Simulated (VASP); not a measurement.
# Mesh, vacuum, cutoff and functional for a few sheets of PtS2, part 2 of 2

How far does the level below the vacuum of a few sheets of PtS2 depend on the numerical settings, and how far on the functional?

VASP 6.6.1, plane waves and PAW; the level of theory is named at each step.

So far, highest filled level below the vacuum (eV): step 2 (the base run, PBE) 5.72; step 12 (a lower cutoff, ENCUT 280, PBE) 5.72; step 13 (another smearing width, SIGMA 0.02, PBE) 5.72; step 14 (another smearing width, SIGMA 0.4, PBE) 5.73; step 15 (another level, functional LDA, disp none) 5.93.

## (18) Another level, functional optB88-vdW, disp nonlocal

This step: optB88-vdW; plane waves and PAW (S, Pt) (VASP 6.6.1).

INCAR

```
SYSTEM = PtS2
PREC = Normal
ENCUT = 350
EDIFF = 1E-06
NELM = 120
ISMEAR = 0
SIGMA = 0.05
LREAL = .FALSE.
ALGO = Normal
GGA = BO
AGGAC = 0
LUSE_VDW = .TRUE.
PARAM1 = 0.1833333333
PARAM2 = 0.22
LASPH = .TRUE.
NBANDS = 28
LORBIT = 11
LWAVE = .FALSE.
LCHARG = .FALSE.
KPAR = 4
IDIPOL = 3
LDIPOL = .TRUE.
DIPOL = 0.5 0.5 0.5
LVHAR = .TRUE.
LVACPOTAV = .TRUE.
```

POSCAR

```
PtS2
1.0
    3.5432000000      0.0000000000      0.0000000000
   -1.7716000000      3.0685012110      0.0000000000
    0.0000000000      0.0000000000     22.3264152000
S Pt
4 2
Direct
    0.3333333330      0.6666666670      0.6640750460
    0.6666666670      0.3333333330      0.5616127750
    0.3333333330      0.6666666670      0.4383872250
    0.6666666670      0.3333333330      0.3359249540
    0.0000000000      0.0000000000      0.6128439110
    0.0000000000      0.0000000000      0.3871560890
```

KPOINTS

```
Automatic mesh
0
Gamma
9 9 1
0 0 0
```

The projector-augmented-wave data sets are S and Pt (PBE family, release 64).

Launch:

```sh
$ mpirun -np 4 vasp_std
```

It took 2 min on 4 MPI ranks of Intel Xeon Platinum 8259CL at 2.50GHz (Skylake/Cascade Lake), shared host; peak memory 1.5 GiB; 8 min of CPU time.

Against the base run its depth below the vacuum changes by +0.26 eV.

## (19) Another level, functional r2SCAN, disp none

This step: r2SCAN; plane waves and PAW (S, Pt) (VASP 6.6.1).

Changes to INCAR since step 18:

```diff
@@ -9,7 +9,3 @@
 ALGO = Normal
-GGA = BO
-AGGAC = 0
-LUSE_VDW = .TRUE.
-PARAM1 = 0.1833333333
-PARAM2 = 0.22
+METAGGA = R2SCAN
 LASPH = .TRUE.
```

POSCAR is that of step 18.

KPOINTS is that of step 18.

Launch:

```sh
$ mpirun -np 4 vasp_std
```

Wall time 40 s (4 MPI ranks); peak memory 0.75 GiB; 2.6 min of CPU time.

Against the base run its depth below the vacuum changes by +0.24 eV.

## (20) Side by side

Times are for 4 MPI ranks of Intel Xeon Platinum 8259CL at 2.50GHz (Skylake/Cascade Lake), shared host. The series side by side:

```tsv
no.	functional	highest filled level below the vacuum (eV)	time	memory (GiB)
1	LDA	5.926	15 s	0.67
2	PBEsol	5.733	15 s	0.74
3	RPBE	5.652	16 s	0.74
4	optB88-vdW	5.987	2 min	1.5
5	r2SCAN	5.964	40 s	0.75
```

## (21) With spin orbit coupling

This step: PBE, spin-orbit coupling; plane waves and PAW (S, Pt) (VASP 6.6.1).

For heavy elements spin-orbit coupling shifts the highest filled levels.

Changes to INCAR since step 19:

```diff
@@ -9,5 +9,10 @@
 ALGO = Normal
-METAGGA = R2SCAN
+GGA = PE
+LNONCOLLINEAR = .TRUE.
+MAGMOM = 0 0 0 0 0 0 0 0 0 0 0 0 0 0 0 0 0 0
+NBANDS = 56
+GGA_COMPAT = .FALSE.
 LASPH = .TRUE.
-NBANDS = 28
+LSORBIT = .TRUE.
+LMAXMIX = 4
 LORBIT = 11
```

POSCAR is that of step 19.

KPOINTS is that of step 19.

Launch:

```sh
$ mpirun -np 4 vasp_ncl
```

Run time: 66 s. Hardware: 4 MPI ranks; peak memory 1.6 GiB.

LASPH is switched on together with spin-orbit coupling, so the change from the scalar run holds both.

Numbers from this step:

```yaml
electronic_cycles: 21
free_energy_toten: -31.35 eV
fermi_energy: 0.0652 eV
vacuum_levels: 5.555, 5.555 eV
ionisation_potentials_of_the_upper_and_lower_face: 5.726, 5.726 eV
electron_affinities_of_the_upper_and_lower_face: 4.471, 4.471 eV
highest_filled_level_below_the_vacuum: 5.726 eV
gap_on_the_k_mesh: 1.255 eV
least_direct_gap_on_the_k_mesh: 1.472 eV
```

Against the base run its depth below the vacuum changes by +0.00 eV.

## (22) Cost and result by level

Times are for 4 MPI ranks of Intel Xeon Platinum 8259CL at 2.50GHz (Skylake/Cascade Lake), shared host. Results by setting:

```tsv
no.	run	electronic cycles	bands	free energy (TOTEN) (eV)	pressure (GPa)	eigenvalues first band	time	memory (GiB)
1	base run	23	28	-30.56	4.618	11	15 s	0.74
2	series over the cutoff	24	28	-30.41	0.9278	11	9 s	0.57
3	series over the cutoff	23	28	-30.55	4.422	11	12 s	0.67
4	series over the smearing	23	28	-30.56	4.618	11	15 s	0.74
5	series over the smearing	28	28	-30.56	4.622	11	18 s	0.73
6	with spin orbit coupling	21	56	-31.35	4.684	33	66 s	1.6
```

## (23) All runs together

This step: slab, study of settings, base PBE; plane waves and PAW (VASP 6.6.1).

No new run; the numbers come from the runs before.

Numbers from this step:

- highest filled level below the vacuum: 5.725 eV

Energies of other functionals are not comparable and are left out. All runs:

```tsv
change from the base run	level below the vacuum (eV)	shift (eV)	energy change (meV/atom)	core seconds
base	5.725	0	0	60
mesh 3 x 3	5.974	0.249	-28.7	28
mesh 6 x 6	5.735	0.01	0	53.6
mesh 12 x 12	5.679	-0.046	0	88
vacuum 5 A	-	-	-0.9	30.4
vacuum 8 A	5.698	-0.027	0	48
vacuum 24 A	5.725	0	0	92
cutoff 210 eV	5.727	0.002	25.2	36
cutoff 280 eV	5.717	-0.008	1.2	49.6
smearing 0.02 eV	5.725	0	0	61.6
smearing 0.4 eV	5.726	0.002	0.5	71.2
LDA	5.926	0.201	-	59.2
PBEsol	5.733	0.008	-	60.8
RPBE	5.652	-0.073	-	62.4
optB88-vdW	5.987	0.262	-	484
r2SCAN	5.963	0.239	-	160
spin-orbit coupling	5.726	0.001	-	264
```

## (24) Results

```
highest filled level below the vacuum : 5.72 eV
```

In words: The base run puts the highest filled level 5.72 eV below the vacuum at the upper face. Among the meshes tried the largest shift is 0.25 eV (mesh 3 x 3, at 0.47 times the cost). Among the vacuum widths the largest shift is -0.03 eV (vacuum 8 A, at 0.8 times the cost). The lower cutoffs shift it by about 0.01 eV or less. The smearing widths shift it by about 0.01 eV or less. With vacuum 5 A no flat vacuum forms, so no level is given there, and the line on vacuum widths holds for the others alone. The densest mesh still moves the level by -0.05 eV, so the base mesh is converged no better than that. The functionals span 0.33 eV, from RPBE to optB88-vdW. Where the program printed no vacuum level, the number is read from the planar average about a third of the way across the gap. The program warns that it found no field-free region at its default tolerance, also in runs whose level could not be checked against a flat part of the potential; that adds doubt to those levels. The thickness of the slab was not varied, and the small cell can't reconstruct. The run with spin-orbit coupling also switches on LASPH, which the base run lacks. Costs come from a shared host, and the base run also writes a finer density of states, so small ratios mean little. All runs hold the atoms as cut and share one family of PAW data sets, so relaxation and each functional's own lattice are left out. LASPH is on in the runs with optB88-vdW and r2SCAN and off in those with LDA, PBE, PBEsol and RPBE, so these rows differ in more than the functional.

[Lines on the potential files, build, host, timing and source positions are cut from VASP's logs without a mark.]

[Logs are printed without paths, hosts, clocks, repeated set-up lines and the standing remarks that a program may print on its own settings, such as how far it seeks lower states.]

[Hosts, paths, dates, database ids (printed as entryN), source tags and the programs' standing remarks are cut or masked in the printed files.]

[Runs that stopped without an error message from VASP are left out.]

[In band tables of VASP the shares of atoms and orbitals are scaled to a sum of 1 inside the atoms' spheres.]
